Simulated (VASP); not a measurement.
# Rb2Si3SnO9 (P6_3/m) in VASP: electric field gradients with r2SCAN

Aim: the electric field gradients of Rb2Si3SnO9 with r2SCAN.

All numbers are computed with VASP 6.6.1; they aren't measurements. Logs are shortened: lines on timing, memory, paths and dates and some standing lists are left out, and cuts for length are marked.

## 1. The cell of the first run

The structure is hexagonal, space group P6_3/m (No. 176). The conventional cell has a = 7.098 Å, b = 7.098 Å, c = 10.198 Å, α = 90.00°, β = 90.00°, γ = 120.00°. Within 3.9 Å of Rb (site symmetry 3) lie 12 O at 2.98 to 3.52 Å and 6 Si at 3.63 to 3.73 Å and 1 Rb at 3.86 Å. Within 2.2 Å of Si (site symmetry m) lie 4 O at 1.62 to 1.68 Å. Within 2.7 Å of Sn (site symmetry -3) lie 6 O at 2.07 Å. O (site symmetry 1) has 1 Si at 1.62 Å and 1 Sn at 2.07 Å within 2.2 Å. O (site symmetry m) has 2 Si at 1.66 to 1.68 Å within 2.2 Å.

## 2. Electric field gradients, r2SCAN

File POSCAR:

```
Rb2Si3SnO9
1.0
    7.0981739981      0.0000000000      0.0000000000
   -3.5490869990      6.1471990028      0.0000000000
    0.0000000000      0.0000000000     10.1976460000
Rb Si Sn O
4 6 2 18
Direct
    0.6666666667      0.3333333333      0.5607870000
    0.3333333333      0.6666666667      0.0607870000
    0.6666666667      0.3333333333      0.9392130000
    0.3333333333      0.6666666667      0.4392130000
    0.7552910000      0.1395040000      0.2500000000
    0.6157870000      0.7552910000      0.7500000000
    0.1395040000      0.3842130000      0.7500000000
    0.8604960000      0.6157870000      0.2500000000
    0.3842130000      0.2447090000      0.2500000000
    0.2447090000      0.8604960000      0.7500000000
    0.0000000000      0.0000000000      0.5000000000
    0.0000000000      0.0000000000      0.0000000000
    0.2217210000      0.9644310000      0.8859950000
    0.2572900000      0.2217210000      0.3859950000
    0.9644310000      0.7427100000      0.3859950000
    0.0355690000      0.2572900000      0.8859950000
    0.7427100000      0.7782790000      0.8859950000
    0.7782790000      0.0355690000      0.3859950000
    0.7782790000      0.0355690000      0.1140050000
    0.7427100000      0.7782790000      0.6140050000
    0.0355690000      0.2572900000      0.6140050000
    0.9644310000      0.7427100000      0.1140050000
    0.2572900000      0.2217210000      0.1140050000
    0.2217210000      0.9644310000      0.6140050000
    0.0886530000      0.5910280000      0.7500000000
    0.4976250000      0.0886530000      0.2500000000
    0.5910280000      0.5023750000      0.2500000000
    0.4089720000      0.4976250000      0.7500000000
    0.5023750000      0.9113470000      0.7500000000
    0.9113470000      0.4089720000      0.2500000000
```

File INCAR.step1:

```
  ALGO = Normal
  EDIFF = 1E-4
  ENCUT = 520
  GGA = PE
  ISMEAR = -1
  LASPH = T
  LCHARG = F
  LREAL = Auto
  LUSENCCL = F
  LWAVE = T
  NBANDS = 119
  NELM = 100
  PREC = Accurate
  SIGMA = 0.02
```

File INCAR.step2:

```
  ALGO = Normal
  EDIFF = 1E-8
  ENCUT = 520
  ISIF = 2
  ISMEAR = -1
  ISTART = 1
  LASPH = T
  LCHARG = F
  LEFG = T
  LMIXTAU = T
  LREAL = Auto
  LUSENCCL = F
  LWAVE = F
  METAGGA = R2SCAN
  NBANDS = 119
  NELM = 100
  PREC = Accurate
  SIGMA = 0.02
```

File KPOINTS:

```
k-points
0
Gamma
  4 4 3
```

Potentials or basis: VASP PAW PBE potentials, release 64 (Rb_sv, Si, Sn_d, O).

Run with:

```console
cat potpaw_PBE.64/Rb_sv/POTCAR potpaw_PBE.64/Si/POTCAR potpaw_PBE.64/Sn_d/POTCAR potpaw_PBE.64/O/POTCAR > POTCAR
cp INCAR.step1 INCAR
mpirun -np 1 vasp_std > vasp.out
cp INCAR.step2 INCAR
mpirun -np 1 vasp_std > vasp.out
```

OUTCAR:

```text
EDIFF = 1E-8
   ENCUT = 520
   ISIF = 2
   ISMEAR = -1
   ISTART = 1
   LASPH = T
   LREAL = Auto
   METAGGA = R2SCAN
   NELM = 100
   PREC = Accurate

 ion  position               nearest neighbor table
   1  0.667  0.333  0.561-  21 2.98  24 2.98  20 2.98  18 3.15  15 3.15  14 3.15  29 3.25  25 3.25
                            28 3.25  30 3.52  26 3.52  27 3.52   5 3.63   8 3.63   9 3.63   7 3.73
   2  0.333  0.667  0.061-  22 2.98  19 2.98  23 2.98  13 3.15  16 3.15  17 3.15  26 3.25  30 3.25
                            27 3.25  25 3.52  29 3.52  28 3.52  10 3.63   7 3.63   6 3.63   8 3.73
   3  0.667  0.333  0.939-  16 2.98  13 2.98  17 2.98  19 3.15  22 3.15  23 3.15  29 3.25  25 3.25
                            28 3.25  30 3.52  26 3.52  27 3.52   5 3.63   8 3.63   9 3.63   7 3.73
   4  0.333  0.667  0.439-  15 2.98  18 2.98  14 2.98  24 3.15  21 3.15  20 3.15  26 3.25  30 3.25
                            27 3.25  25 3.52  29 3.52  28 3.52  10 3.63   7 3.63   6 3.63   8 3.73
   5  0.755  0.140  0.250-  18 1.62  19 1.62  30 1.66  26 1.68   8 3.08   9 3.08   1 3.63   3 3.63
                             2 3.73   4 3.73   2 4.38   4 4.38
   6  0.616  0.755  0.750-  17 1.62  20 1.62  29 1.66  28 1.68  10 3.08   7 3.08   2 3.63   4 3.63
                             3 3.73   1 3.73   1 4.38   3 4.38
   7  0.140  0.384  0.750-  16 1.62  21 1.62  28 1.66  25 1.68  10 3.08   6 3.08   2 3.63   4 3.63
                             3 3.73   1 3.73   1 4.38   3 4.38
   8  0.860  0.616  0.250-  15 1.62  22 1.62  27 1.66  30 1.68   5 3.08   9 3.08   1 3.63   3 3.63
                             2 3.73   4 3.73   2 4.38   4 4.38
   9  0.384  0.245  0.250-  14 1.62  23 1.62  26 1.66  27 1.68   5 3.08   8 3.08   1 3.63   3 3.63
[... 11 lines left out ...]
  17  0.743  0.778  0.886-   6 1.62  12 2.07   3 2.98   2 3.15
  18  0.778  0.036  0.386-   5 1.62  11 2.07   4 2.98   1 3.15
  19  0.778  0.036  0.114-   5 1.62  12 2.07   2 2.98   3 3.15
  20  0.743  0.778  0.614-   6 1.62  11 2.07   1 2.98   4 3.15
  21  0.036  0.257  0.614-   7 1.62  11 2.07   1 2.98   4 3.15
  22  0.964  0.743  0.114-   8 1.62  12 2.07   2 2.98   3 3.15
  23  0.257  0.222  0.114-   9 1.62  12 2.07   2 2.98   3 3.15
  24  0.222  0.964  0.614-  10 1.62  11 2.07   1 2.98   4 3.15
  25  0.089  0.591  0.750-  10 1.66   7 1.68   1 3.25   3 3.25   2 3.52   4 3.52
  26  0.498  0.089  0.250-   9 1.66   5 1.68   2 3.25   4 3.25   3 3.52   1 3.52
  27  0.591  0.502  0.250-   8 1.66   9 1.68   2 3.25   4 3.25   3 3.52   1 3.52
  28  0.409  0.498  0.750-   7 1.66   6 1.68   1 3.25   3 3.25   2 3.52   4 3.52
  29  0.502  0.911  0.750-   6 1.66  10 1.68   1 3.25   3 3.25   2 3.52   4 3.52
  30  0.911  0.409  0.250-   5 1.66   8 1.68   2 3.25   4 3.25   3 3.52   1 3.52

  LATTYP: Found a hexagonal cell.
 ALAT       =     7.0981739981
 C/A-ratio  =     1.4366576535

  Lattice vectors:

 A1 = (   7.0981739981,   0.0000000000,   0.0000000000)
 A2 = (  -3.5490869990,   6.1471990028,   0.0000000000)
 A3 = (   0.0000000000,   0.0000000000,  10.1976460000)

Analysis of symmetry for initial positions (statically):
=====================================================================
 Subroutine PRICEL returns:
 Original cell was already a primitive cell.

 Routine SETGRP: Setting up the symmetry group for a
 hexagonal supercell.

 Subroutine GETGRP returns: Found 12 space group operations
 (whereof  6 operations were pure point group operations)
 out of a pool of 24 trial point group operations.

The static configuration has the point symmetry S_6 .
 The point group associated with its full space group is C_6h.

Analysis of symmetry for dynamics (positions and initial velocities):
=====================================================================
 Subroutine PRICEL returns:
 Original cell was already a primitive cell.

 Routine SETGRP: Setting up the symmetry group for a
 hexagonal supercell.

 Subroutine GETGRP returns: Found 12 space group operations
 (whereof  6 operations were pure point group operations)
 out of a pool of 24 trial point group operations.

The dynamic configuration has the point symmetry S_6 .
 The point group associated with its full space group is C_6h.

 Subroutine INISYM returns: Found 12 space group operations
 (whereof  6 operations are pure point group operations),
 and found     1 'primitive' translations

----------------------------------------------------------------------------------------

                                     Primitive cell

  volume of cell :     444.9629

  direct lattice vectors                    reciprocal lattice vectors
     7.098173998  0.000000000  0.000000000     0.140881303  0.081337858 -0.000000000
    -3.549086999  6.147199003  0.000000000     0.000000000  0.162675716  0.000000000
     0.000000000  0.000000000 10.197646000     0.000000000 -0.000000000  0.098061847

  length of vectors
[... 130 lines left out ...]
   TEBEG  =    0.0;   TEEND  =   0.0 temperature during run
   PSTRESS=    0.0 pullay stress
   NELECT =     196.0000    total number of electrons
   NUPDOWN=      -1.0000    fix difference up-down
   EMIN   =  10.00;   EMAX   =-10.00  energy-range for DOS
   EFERMI =   0.00;   METHOD = LEGACY
   ISMEAR =    -1;   SIGMA  =   0.02  broadening in eV -4-tet -1-fermi 0-gaus
   EFERMI_NEDOS =   21; number of points for ismear=-14 and -15
   IALGO  =     38    algorithm
   IMIX   =      4    mixing-type and parameters
     AMIX     =   0.40;   BMIX     =  1.00
     AMIX_MAG =   1.60;   BMIX_MAG =  1.00
  volume/ion in A,a.u.               =      14.83       100.09
  Fermi-wavevector in a.u.,A,eV,Ry     =   1.245620  2.353880 21.110380  1.551569
  Thomas-Fermi vector in A             =   2.379834
   LORBIT       =      0    0 simple, 1 ext, 2 COOP (PROOUT), +10 PAW based schemes
   METAGGA = R2SCAN    functional components
   LHFCALC =     F    Hartree Fock is set to
   AEXX    =    0.0000 exact exchange contribution
   IVDW    =     0    specifies the selected vdW correction
   LEPSILON=     F    determine dielectric tensor
   LRPA    =     F    only Hartree local field effects (RPA)
 non-spin polarized calculation
  energy-cutoff  :      520.00
  volume of cell :      444.96
 maximum number of plane-waves:     12008
 NGX is ok and might be reduce to    54
   NGX = 27   NGY = 27   NGZ = 37

 number of electron     196.0000010 magnetization

 Free energy of the ion-electron system (eV)
  ---------------------------------------------------
  ext. energy  EPLUGINS =         0.00000000
  ---------------------------------------------------
  free energy    TOTEN  =      -345.88140155 eV

  energy without entropy =     -345.88140155  energy(sigma->0) =     -345.88140155

 E-fermi :   1.6750     XC(G=0):  -9.9324

 val. band max:        1.2425533192   @ k =   0.5000   0.0000   0.0000
 cond. band min:       5.7381665154   @ k =   0.0000   0.0000   0.0000
 fundamental gap:      4.4956131962
 Fermi energy:         1.6750269786

 k-point     1 :       0.0000    0.0000    0.0000
  band No.  band energies     occupation
      1     -23.8376      2.00000
      2     -23.8131      2.00000
      3     -23.8128      2.00000
      4     -23.7910      2.00000
      5     -19.4991      2.00000
      6     -19.4991      2.00000
[... 893 lines left out ...]
    109      10.0224      0.00000
    110      10.1330      0.00000
 [bands above 110 left out]

------------------------ aborting loop because EDIFF is reached ----------------------------------------

  FORCE on cell =-STRESS in cart. coord.  units (eV):
  Direction    XX          YY          ZZ          XY          YZ          ZX
  --------------------------------------------------------------------------------------
  -------------------------------------------------------------------------------------
  Total      -12.2791188    -12.2791188    -13.4704145      0.0000039      0.0000000      0.0000000
  in kB      -44.2134024    -44.2134024    -48.5028991      0.0000141      0.0000000      0.0000000
  external PRESSURE =     -45.6432346 kB  Pullay stress =       0.0000000 kB

 VOLUME and BASIS-vectors are now :
 -----------------------------------------------------------------------------
  energy-cutoff  :      520.00
  volume of cell :      444.96
      direct lattice vectors                 reciprocal lattice vectors
     7.098173998  0.000000000  0.000000000     0.140881303  0.081337858 -0.000000000
    -3.549086999  6.147199003  0.000000000     0.000000000  0.162675716  0.000000000
     0.000000000  0.000000000 10.197646000     0.000000000 -0.000000000  0.098061847

 POSITION                                       TOTAL-FORCE (eV/Angst)
 -----------------------------------------------------------------------------------
      3.54909      2.04907      5.71871        -0.000000     -0.000000     -0.014837
     -0.00000      4.09813      0.61988        -0.000000     -0.000000     -0.014837
      3.54909      2.04907      9.57776        -0.000000     -0.000000      0.014837
     -0.00000      4.09813      4.47894        -0.000000     -0.000000      0.014837
      4.86608      0.85756      2.54941        -0.024635     -0.068363      0.000000
      1.69037      4.64292      7.64823         0.046887     -0.055516      0.000000
[... 22 lines left out ...]
      0.33150      5.60223      7.64823        -0.029091     -0.361288      0.000000
      5.01742      2.51403      2.54941        -0.327430     -0.155451      0.000000
 -----------------------------------------------------------------------------------
    total drift:                                0.000000     -0.000000      0.000000

  FREE ENERGIE OF THE ION-ELECTRON SYSTEM (eV)
  ---------------------------------------------------
  free  energy   TOTEN  =      -345.8814015459 eV

  energy  without entropy=     -345.8814015459  energy(sigma->0) =     -345.88140155

 Electric field gradients (V/A^2)
---------------------------------------------------------------------
 ion       V_xx      V_yy      V_zz      V_xy      V_xz      V_yz
---------------------------------------------------------------------
   1     -27.728   -27.728    55.456     0.000    -0.000    -0.000
   2     -27.728   -27.728    55.456     0.000     0.000     0.000
   3     -27.728   -27.728    55.456     0.000     0.000     0.000
   4     -27.728   -27.728    55.456     0.000    -0.000    -0.000
   5      22.028     9.300   -31.328    17.279     0.000    -0.000
   6      -2.483    33.811   -31.328    -3.128    -0.000     0.000
[... 22 lines left out ...]
  29      75.039   -18.762   -56.277   -20.894    -0.000     0.000
  30     -13.404    69.681   -56.277   -30.171     0.000     0.000
---------------------------------------------------------------------

 Electric field gradients after diagonalization (V/A^2)
 (convention: |V_zz| > |V_xx| > |V_yy|)
----------------------------------------------------------------------
 ion       V_xx      V_yy      V_zz     asymmetry (V_yy - V_xx)/ V_zz
----------------------------------------------------------------------
   1     -27.728   -27.728    55.456       0.000
   2     -27.728   -27.728    55.456       0.000
   3     -27.728   -27.728    55.456       0.000
   4     -27.728   -27.728    55.456       0.000
   5     -31.328    -2.750    34.078       0.839
   6     -31.328    -2.750    34.078       0.839
[... 22 lines left out ...]
  29     -56.277   -23.205    79.482       0.416
  30     -56.277   -23.205    79.481       0.416
----------------------------------------------------------------------

           NMR quadrupolar parameters

 Cq : quadrupolar parameter    Cq=e*Q*V_zz/h
 eta: asymmetry parameters     (V_yy - V_xx)/ V_zz
 Q  : nuclear electric quadrupole moment in mb (millibarn)
----------------------------------------------------------------------
 ion       Cq(MHz)       eta       Q (mb)
----------------------------------------------------------------------
   1       0.134       0.000       1.000
   2       0.134       0.000       1.000
   3       0.134       0.000       1.000
   4       0.134       0.000       1.000
   5       0.082       0.839       1.000
   6       0.082       0.839       1.000
[... 22 lines left out ...]
  29       0.192       0.416       1.000
  30       0.192       0.416       1.000
----------------------------------------------------------------------
```

Wall time 6.8 min (1 × NVIDIA H100 80GB with 1 thread of AMD EPYC 7R13 (Zen 3), shared host); peak memory 1.7 GiB.

Results:

```
Free energy                             : -345.8814 eV
Pressure                                : -4.6 GPa
Largest force                           : 0.362 eV/Å
Band gap on the k mesh                  : 4.50 eV (least direct gap 4.78 eV)
Largest electric field gradient by atom : Rb +55.5; Si +34.1; Sn -19.5; O +82.1, +79.5 (each value once) V/Å²
```

Forces on the atoms (eV/Å):
```
Rb   0.000  0.000 -0.015
Rb   0.000  0.000 -0.015
Rb   0.000  0.000  0.015
Rb   0.000  0.000  0.015
Si  -0.025 -0.068  0.000
Si   0.047 -0.056  0.000
Si  -0.072 -0.013  0.000
Si   0.072  0.013  0.000
Si  -0.047  0.056  0.000
Si   0.025  0.068  0.000
Sn   0.000  0.000  0.000
Sn   0.000  0.000  0.000
O   -0.139 -0.152 -0.232
O    0.062 -0.196 -0.232
O   -0.201  0.044 -0.232
O    0.201 -0.044 -0.232
O   -0.062  0.196 -0.232
O    0.139  0.152 -0.232
O    0.139  0.152  0.232
O   -0.062  0.196  0.232
O    0.201 -0.044  0.232
O   -0.201  0.044  0.232
O    0.062 -0.196  0.232
O   -0.139 -0.152  0.232
O    0.327  0.155  0.000
O    0.029  0.361  0.000
O    0.298 -0.206  0.000
O   -0.298  0.206  0.000
O   -0.029 -0.361  0.000
O   -0.327 -0.155  0.000
```

Levels at points of the mesh, in eV from the valence-band top:
| k point | band 94 | band 95 | band 96 | band 97 | band 98 | band 99 | band 100 | band 101 | band 102 | band 103 |
| --- | --- | --- | --- | --- | --- | --- | --- | --- | --- | --- |
| (0.00, 0.00, 0.00) | -0.46 | -0.46 | -0.39 | -0.39 | -0.29 | 4.50 | 6.21 | 7.03 | 7.22 | 7.86 |
| (0.50, 0.00, 0.00) | -0.43 | -0.37 | -0.31 | -0.12 | 0.00 | 5.45 | 6.07 | 6.75 | 7.53 | 7.78 |

Electric field gradients, principal values (V/Å²):
| atom | least | middle | greatest (by size) |
| --- | --- | --- | --- |
| 1 Rb | -27.728 | -27.728 | 55.456 |
| 2 Rb | -27.728 | -27.728 | 55.456 |
| 3 Rb | -27.728 | -27.728 | 55.456 |
| 4 Rb | -27.728 | -27.728 | 55.456 |
| 5 Si | -2.750 | -31.328 | 34.078 |
| 6 Si | -2.750 | -31.328 | 34.078 |
| 7 Si | -2.750 | -31.328 | 34.078 |
| 8 Si | -2.750 | -31.328 | 34.078 |
| 9 Si | -2.750 | -31.328 | 34.078 |
| 10 Si | -2.750 | -31.328 | 34.078 |
| 11 Sn | 9.756 | 9.765 | -19.521 |
| 12 Sn | 9.756 | 9.765 | -19.521 |
| 13 O | -28.341 | -53.741 | 82.082 |
| 14 O | -28.341 | -53.740 | 82.081 |
| 15 O | -28.340 | -53.742 | 82.082 |
| 16 O | -28.340 | -53.742 | 82.082 |
| 17 O | -28.341 | -53.740 | 82.081 |
| 18 O | -28.341 | -53.741 | 82.082 |
| 19 O | -28.341 | -53.741 | 82.082 |
| 20 O | -28.341 | -53.740 | 82.081 |
| 21 O | -28.340 | -53.742 | 82.082 |
| 22 O | -28.340 | -53.742 | 82.082 |
| 23 O | -28.341 | -53.740 | 82.081 |
| 24 O | -28.341 | -53.741 | 82.082 |
| 25 O | -23.205 | -56.277 | 79.481 |
| 26 O | -23.205 | -56.277 | 79.482 |
| 27 O | -23.204 | -56.277 | 79.481 |
| 28 O | -23.204 | -56.277 | 79.481 |
| 29 O | -23.205 | -56.277 | 79.482 |
| 30 O | -23.205 | -56.277 | 79.481 |

Caveat: the cell stands under tension; without QUAD_EFG the Cq values of the log hold for a quadrupole moment of 1 mb, not for the nuclei; the PAW data sets were made with another functional, which shifts forces and pressure a little; spin-orbit coupling is left out, which moves the levels of the heavy elements. A k mesh can miss the band edges.
